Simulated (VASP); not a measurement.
A run of VASP 6.6.1:

The input INCAR:

```
SYSTEM = In2Au
PREC     = Accurate       ! precision mode
ENCUT    = 600            ! plane-wave cutoff, eV
EDIFF    = 1E-7           ! SCF threshold, eV
ISMEAR   = 1              ! smearing method
SIGMA    = 0.1            ! smearing width, eV
LREAL    = .False.        ! projectors in reciprocal space
LASPH    = .True.         ! aspherical terms in the spheres
NELM     = 80             ! most SCF steps
ALGO     = Normal         ! electronic algorithm
ISIF     = 3              ! what is computed and relaxed
LWAVE    = .False.        ! write WAVECAR
LCHARG   = .False.        ! write CHGCAR
GGA      = PE             ! functional
IBRION   = 2              ! ionic algorithm
NSW      = 90             ! ionic steps
EDIFFG   = -0.005         ! ionic threshold
```

File KPOINTS:

```
regular mesh
0
Gamma
  10 10 10
  0 0 0
```

File POSCAR:

```
In2Au                                   
1.0
    0.0000000000      3.3437620885      3.3437620885
    3.3437620885      0.0000000000      3.3437620885
    3.3437620885      3.3437620885     -0.0000000000
  In              Au            
     2     1
Direct
     0.2500000000000000    0.2500000000000000    0.2500000000000000
     0.7500000000000000    0.7500000000000000    0.7500000000000000
     0.0000000000000000    0.0000000000000000    0.0000000000000000
```

Potentials or basis: VASP PAW PBE potentials, release 64 (In_d, Au).

Run with:

```bash
$ cat potpaw_PBE.64/In_d/POTCAR potpaw_PBE.64/Au/POTCAR > POTCAR
$ mpirun -np 1 vasp_std > vasp.out
```

Hardware: 1 thread of AMD EPYC 9R45 (Zen 5) (shared host).

**Question.** Estimate the wall time of this run.

**Answer.** Run time: 100 s on 1 thread of AMD EPYC 9R45 (Zen 5), on a shared host, peak memory 0.26 GiB. Counts: scf iterations 23, k points 47, ion steps 2.
